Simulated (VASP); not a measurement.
# SnPt3 (Pm-3m) in VASP: notebook

Runs on SnPt3. Level: r2SCAN. Tasks: single point, relaxation of volume and atoms at fixed shape.

Everything below comes from runs of VASP 6.6.1. Logs are shortened: lines on timing, memory, paths and dates and some standing lists are left out, and cuts for length are marked.

### Step 1. The cell of the first run

Symmetry: Pm-3m, No. 221, cubic system. Conventional cell: a = 4.026 Å, b = 4.026 Å, c = 4.026 Å, α = 90.00°, β = 90.00°, γ = 90.00°. Within 3.8 Å of Sn (site symmetry m-3m) lie 12 Pt at 2.85 Å. Pt (site symmetry 4/mmm) has 4 Sn at 2.85 Å and 8 Pt at 2.85 Å within 3.8 Å.

### Step 2. Single point, r2SCAN

The input, POSCAR:

```
SnPt3
1.0
    4.0256833524      0.0000000000      0.0000000000
    0.0000000000      4.0256833524      0.0000000000
    0.0000000000      0.0000000000      4.0256833524
Sn Pt
1 3
Direct
    0.0000000000      0.0000000000      0.0000000000
    0.0000000000      0.5000000000      0.5000000000
    0.5000000000      0.0000000000      0.5000000000
    0.5000000000      0.5000000000      0.0000000000
```

The input, INCAR.step1:

```
  PREC = Accurate
  ENCUT = 520
  ISMEAR = -1
  SIGMA = 0.05
  LREAL = False
  LASPH = True
  NELM = 60
  NBANDS = 30
  GGA = PE
  ALGO = Normal
  EDIFF = 1E-4
  LWAVE = True
  LCHARG = False
```

The input, INCAR.step2:

```
  PREC = Accurate
  ENCUT = 520
  EDIFF = 1E-7
  ISMEAR = -1
  SIGMA = 0.05
  LREAL = False
  LASPH = True
  NELM = 60
  ALGO = Normal
  ISIF = 2
  LWAVE = False
  LCHARG = False
  METAGGA = R2SCAN
  LMIXTAU = True
  NBANDS = 30
  ISTART = 1
```

The input, KPOINTS:

```
regular mesh
0
Gamma
  6 6 6
```

Potentials or basis: VASP PAW PBE potentials, release 64 (Sn_d, Pt).

Run with:

```bash
$ cat potpaw_PBE.64/Sn_d/POTCAR potpaw_PBE.64/Pt/POTCAR > POTCAR
$ cp INCAR.step1 INCAR
$ mpirun -np 1 vasp_std > vasp.out
$ cp INCAR.step2 INCAR
$ mpirun -np 1 vasp_std > vasp.out
```

OUTCAR:

```text
PREC = Accurate
   ENCUT = 520
   EDIFF = 1E-7
   ISMEAR = -1
   LREAL = False
   LASPH = True
   NELM = 60
   ISIF = 2
   METAGGA = R2SCAN
   ISTART = 1

 ion  position               nearest neighbor table
   1  0.000  0.000  0.000-   2 2.85   3 2.85   4 2.85   2 2.85   3 2.85   2 2.85   4 2.85   2 2.85
                             3 2.85   4 2.85   3 2.85   4 2.85
   2  0.000  0.500  0.500-   1 2.85   3 2.85   4 2.85   1 2.85   4 2.85   1 2.85   3 2.85   1 2.85
                             3 2.85   4 2.85   4 2.85   3 2.85
   3  0.500  0.000  0.500-   1 2.85   2 2.85   4 2.85   1 2.85   4 2.85   2 2.85   4 2.85   4 2.85
                             1 2.85   2 2.85   1 2.85   2 2.85
   4  0.500  0.500  0.000-   1 2.85   2 2.85   3 2.85   2 2.85   3 2.85   1 2.85   3 2.85   3 2.85
                             1 2.85   2 2.85   2 2.85   1 2.85

  LATTYP: Found a simple cubic cell.
 ALAT       =     4.0256833524

  Lattice vectors:

 A1 = (   4.0256833524,   0.0000000000,   0.0000000000)
 A2 = (   0.0000000000,   4.0256833524,   0.0000000000)
 A3 = (   0.0000000000,   0.0000000000,   4.0256833524)

Analysis of symmetry for initial positions (statically):
=====================================================================
 Subroutine PRICEL returns:
 Original cell was already a primitive cell.

 Routine SETGRP: Setting up the symmetry group for a
 simple cubic supercell.

 Subroutine GETGRP returns: Found 48 space group operations
 (whereof 48 operations were pure point group operations)
 out of a pool of 48 trial point group operations.

The static configuration has the point symmetry O_h .

Analysis of symmetry for dynamics (positions and initial velocities):
=====================================================================
 Subroutine PRICEL returns:
 Original cell was already a primitive cell.

 Routine SETGRP: Setting up the symmetry group for a
 simple cubic supercell.

 Subroutine GETGRP returns: Found 48 space group operations
 (whereof 48 operations were pure point group operations)
 out of a pool of 48 trial point group operations.

The dynamic configuration has the point symmetry O_h .

 Subroutine INISYM returns: Found 48 space group operations
 (whereof 48 operations are pure point group operations),
 and found     1 'primitive' translations

----------------------------------------------------------------------------------------

                                     Primitive cell

  volume of cell :      65.2407

  direct lattice vectors                    reciprocal lattice vectors
     4.025683352  0.000000000  0.000000000     0.248405032  0.000000000  0.000000000
     0.000000000  4.025683352  0.000000000     0.000000000  0.248405032  0.000000000
     0.000000000  0.000000000  4.025683352     0.000000000  0.000000000  0.248405032

  length of vectors
     4.025683352  4.025683352  4.025683352     0.248405032  0.248405032  0.248405032

  position of ions in fractional coordinates (direct lattice)
     0.000000000  0.000000000  0.000000000
     0.000000000  0.500000000  0.500000000
     0.500000000  0.000000000  0.500000000
     0.500000000  0.500000000  0.000000000

  ion indices of the primitive-cell ions
   primitive index   ion index
                 1           1
                 2           2
                 3           3
                 4           4

----------------------------------------------------------------------------------------

 KPOINTS: regular mesh

Automatic generation of k-mesh.
 Grid dimensions read from file:
 generate k-points for:    6    6    6

 Generating k-lattice:

  Cartesian coordinates                     Fractional coordinates (reciprocal lattice)
     0.041400839  0.000000000  0.000000000     0.166666667  0.000000000  0.000000000
     0.000000000  0.041400839  0.000000000     0.000000000  0.166666667  0.000000000
     0.000000000  0.000000000  0.041400839     0.000000000  0.000000000  0.166666667

  Length of vectors
     0.041400839  0.041400839  0.041400839

  Shift w.r.t. Gamma in fractional coordinates (k-lattice)
     0.000000000  0.000000000  0.000000000

 Subroutine IBZKPT returns following result:
 ===========================================

 Found     20 irreducible k-points:

 Following reciprocal coordinates:
            Coordinates               Weight
  0.000000  0.000000  0.000000      1.000000
  0.166667  0.000000  0.000000      6.000000
  0.333333  0.000000  0.000000      6.000000
  0.500000  0.000000  0.000000      3.000000
  0.166667  0.166667  0.000000     12.000000
  0.333333  0.166667  0.000000     24.000000
[... 12 lines left out ...]
  0.500000  0.500000  0.333333      6.000000
  0.500000  0.500000  0.500000      1.000000
   k-points           NKPTS =     20   k-points in BZ     NKDIM =     20   number of bands    NBANDS=     30
   number of dos      NEDOS =    301   number of ions     NIONS =      4
   total plane-waves  NPLWV =  27000
   dimension x,y,z NGX =    30 NGY =   30 NGZ =   30
   dimension x,y,z NGXF=    60 NGYF=   60 NGZF=   60
   ions per type =               1   3
   NGX,Y,Z   is equivalent  to a cutoff of  12.39, 12.39, 12.39 a.u.
   NGXF,Y,Z  is equivalent  to a cutoff of  24.78, 24.78, 24.78 a.u.
 SYSTEM =  unknown system
   PREC   = accura    normal or accurate (medium, high low for compatibility)
   ISTART =      1    job   : 0-new  1-cont  2-samecut
   ICHARG =      0    charge: 1-file 2-atom 10-const
   ISPIN  =      1    spin polarized calculation?
   LNONCOLLINEAR =      F non collinear calculations
   LSORBIT =      F    spin-orbit coupling
   LASPH  =      T    aspherical Exc in radial PAW
   ENCUT  =  520.0 eV  38.22 Ry    6.18 a.u.   7.49  7.49  7.49*2*pi/ulx,y,z
   NELM   =     60;   NELMIN=  2; NELMDL=  0     # of ELM steps
   EDIFF  = 0.1E-06   stopping-criterion for ELM
   LREAL  =      F    real-space projection
   EDIFFG = 0.1E-05   stopping-criterion for IOM
   NSW    =      0    number of steps for IOM
   IBRION =     -1    ionic relax: 0-MD 1-quasi-New 2-CG
   NFREE  =      0    steps in history (QN), initial steepest desc. (CG)
   ISIF   =      2    stress and relaxation
   ISYM   =      2    0-nonsym 1-usesym 2-fastsym
   POTIM  = 0.5000    time-step for ionic-motion
   TEBEG  =    0.0;   TEEND  =   0.0 temperature during run
   PSTRESS=    0.0 pullay stress
   NELECT =      44.0000    total number of electrons
   NUPDOWN=      -1.0000    fix difference up-down
   EMIN   =  10.00;   EMAX   =-10.00  energy-range for DOS
   EFERMI =   0.00;   METHOD = LEGACY
   ISMEAR =    -1;   SIGMA  =   0.05  broadening in eV -4-tet -1-fermi 0-gaus
   EFERMI_NEDOS =   21; number of points for ismear=-14 and -15
   IALGO  =     38    algorithm
   IMIX   =      4    mixing-type and parameters
     AMIX     =   0.40;   BMIX     =  1.00
     AMIX_MAG =   1.60;   BMIX_MAG =  1.00
  volume/ion in A,a.u.               =      16.31       110.07
  Fermi-wavevector in a.u.,A,eV,Ry     =   1.435664  2.713011 28.043387  2.061131
  Thomas-Fermi vector in A             =   2.554938
   LORBIT       =      0    0 simple, 1 ext, 2 COOP (PROOUT), +10 PAW based schemes
   METAGGA = R2SCAN    functional components
   LHFCALC =     F    Hartree Fock is set to
   AEXX    =    0.0000 exact exchange contribution
   IVDW    =     0    specifies the selected vdW correction
   LEPSILON=     F    determine dielectric tensor
   LRPA    =     F    only Hartree local field effects (RPA)
 non-spin polarized calculation
  energy-cutoff  :      520.00
  volume of cell :       65.24
 maximum number of plane-waves:      1791
 NGX is ok and might be reduce to    30
   NGX = 15   NGY = 15   NGZ = 15

 number of electron      44.0000017 magnetization

 Free energy of the ion-electron system (eV)
  ---------------------------------------------------
  ext. energy  EPLUGINS =         0.00000000
  ---------------------------------------------------
  free energy    TOTEN  =      -180.82031834 eV

  energy without entropy =     -180.81272359  energy(sigma->0) =     -180.81652097

 E-fermi :  11.5329     XC(G=0): -14.1413

 val. band max:       11.4539868026   @ k =   0.5000   0.5000   0.3333
 cond. band min:      11.5907807069   @ k =   0.0000   0.0000   0.0000
 fundamental gap:      0.1367939043
 Fermi energy:        11.5328585839

 k-point     1 :       0.0000    0.0000    0.0000
  band No.  band energies     occupation
      1     -11.2569      2.00000
      2     -11.2569      2.00000
      3     -11.2464      2.00000
      4     -11.2464      2.00000
      5     -11.2464      2.00000
      6      -0.7778      2.00000
[... 22 lines left out ...]
     29      19.6833      0.00000
     30      19.6833      0.00000

 k-point     2 :       0.1667    0.0000    0.0000
  band No.  band energies     occupation
      1     -11.2532      2.00000
      2     -11.2466      2.00000
      3     -11.2457      2.00000
      4     -11.2429      2.00000
      5     -11.2429      2.00000
      6      -0.4576      2.00000
[... 22 lines left out ...]
     29      19.7127      0.00000
     30      20.8508      0.00000

 k-point     3 :       0.3333    0.0000    0.0000
  band No.  band energies     occupation
      1     -11.2459      2.00000
      2     -11.2443      2.00000
      3     -11.2360      2.00000
      4     -11.2360      2.00000
      5     -11.2260      2.00000
      6       0.4461      2.00000
[... 22 lines left out ...]
     29      19.5967      0.00000
     30      19.7039      0.00000

 k-point     4 :       0.5000    0.0000    0.0000
  band No.  band energies     occupation
      1     -11.2436      2.00000
      2     -11.2421      2.00000
      3     -11.2325      2.00000
      4     -11.2325      2.00000
      5     -11.2156      2.00000
      6       1.3609      2.00000
[... 22 lines left out ...]
     29      19.1548      0.00000
     30      20.2927      0.00000

 k-point     5 :       0.1667    0.1667    0.0000
  band No.  band energies     occupation
      1     -11.2496      2.00000
      2     -11.2428      2.00000
      3     -11.2420      2.00000
      4     -11.2399      2.00000
      5     -11.2395      2.00000
      6      -0.1483      2.00000
[... 22 lines left out ...]
     29      20.1733      0.00000
     30      20.5764      0.00000
[... 394 lines left out ...]
     29      22.8043      0.00000
     30      22.8043      0.00000

 k-point    18 :       0.5000    0.3333    0.3333
  band No.  band energies     occupation
      1     -11.2548      2.00000
      2     -11.2541      2.00000
      3     -11.2505      2.00000
      4     -11.2092      2.00000
      5     -11.2004      2.00000
      6       1.8826      2.00000
[... 22 lines left out ...]
     29      23.0447      0.00000
     30      23.3161      0.00000

 k-point    19 :       0.5000    0.5000    0.3333
  band No.  band energies     occupation
      1     -11.2618      2.00000
      2     -11.2550      2.00000
      3     -11.2550      2.00000
      4     -11.2064      2.00000
      5     -11.1973      2.00000
      6       1.8111      2.00000
[... 22 lines left out ...]
     29      23.3916      0.00000
     30      25.0777      0.00000

 k-point    20 :       0.5000    0.5000    0.5000
  band No.  band energies     occupation
      1     -11.2625      2.00000
      2     -11.2625      2.00000
      3     -11.2625      2.00000
      4     -11.1993      2.00000
      5     -11.1993      2.00000
      6       1.6600      2.00000
[... 22 lines left out ...]
     29      24.6125      0.00000
     30      24.6125      0.00000

------------------------ aborting loop because EDIFF is reached ----------------------------------------

  FORCE on cell =-STRESS in cart. coord.  units (eV):
  Direction    XX          YY          ZZ          XY          YZ          ZX
  --------------------------------------------------------------------------------------
  -------------------------------------------------------------------------------------
  Total        0.2511980      0.2511980      0.2511980      0.0000000     -0.0000000     -0.0000000
  in kB        6.1689025      6.1689025      6.1689025      0.0000000     -0.0000000     -0.0000000
  external PRESSURE =       6.1689025 kB  Pullay stress =       0.0000000 kB

 VOLUME and BASIS-vectors are now :
 -----------------------------------------------------------------------------
  energy-cutoff  :      520.00
  volume of cell :       65.24
      direct lattice vectors                 reciprocal lattice vectors
     4.025683352  0.000000000  0.000000000     0.248405032  0.000000000  0.000000000
     0.000000000  4.025683352  0.000000000     0.000000000  0.248405032  0.000000000
     0.000000000  0.000000000  4.025683352     0.000000000  0.000000000  0.248405032

 POSITION                                       TOTAL-FORCE (eV/Angst)
 -----------------------------------------------------------------------------------
      0.00000      0.00000      0.00000         0.000000      0.000000      0.000000
      0.00000      2.01284      2.01284         0.000000      0.000000      0.000000
      2.01284      0.00000      2.01284         0.000000      0.000000      0.000000
      2.01284      2.01284      0.00000         0.000000      0.000000      0.000000
 -----------------------------------------------------------------------------------
    total drift:                                0.000000      0.000000     -0.000000

  FREE ENERGIE OF THE ION-ELECTRON SYSTEM (eV)
  ---------------------------------------------------
  free  energy   TOTEN  =      -180.8203183447 eV

  energy  without entropy=     -180.8127235920  energy(sigma->0) =     -180.81652097
```

It took 2.2 min on 1 thread of Intel Xeon Platinum 8259CL at 2.50GHz (Skylake/Cascade Lake), shared host; peak memory 0.19 GiB.

What came out:

* Free energy: -180.8203 eV
* Pressure: 0.6 GPa
* Band gap on the k mesh: zero (bands 22 and 23 overlap by 0.48 eV)

Caveat: the PAW data sets were made with another functional, which shifts forces and pressure a little; spin-orbit coupling is left out, which moves the levels of the heavy elements.

(Part 1 of 2 ends here.)

The gap in the log of VASP goes by the Fermi energy; the results here count the filled bands.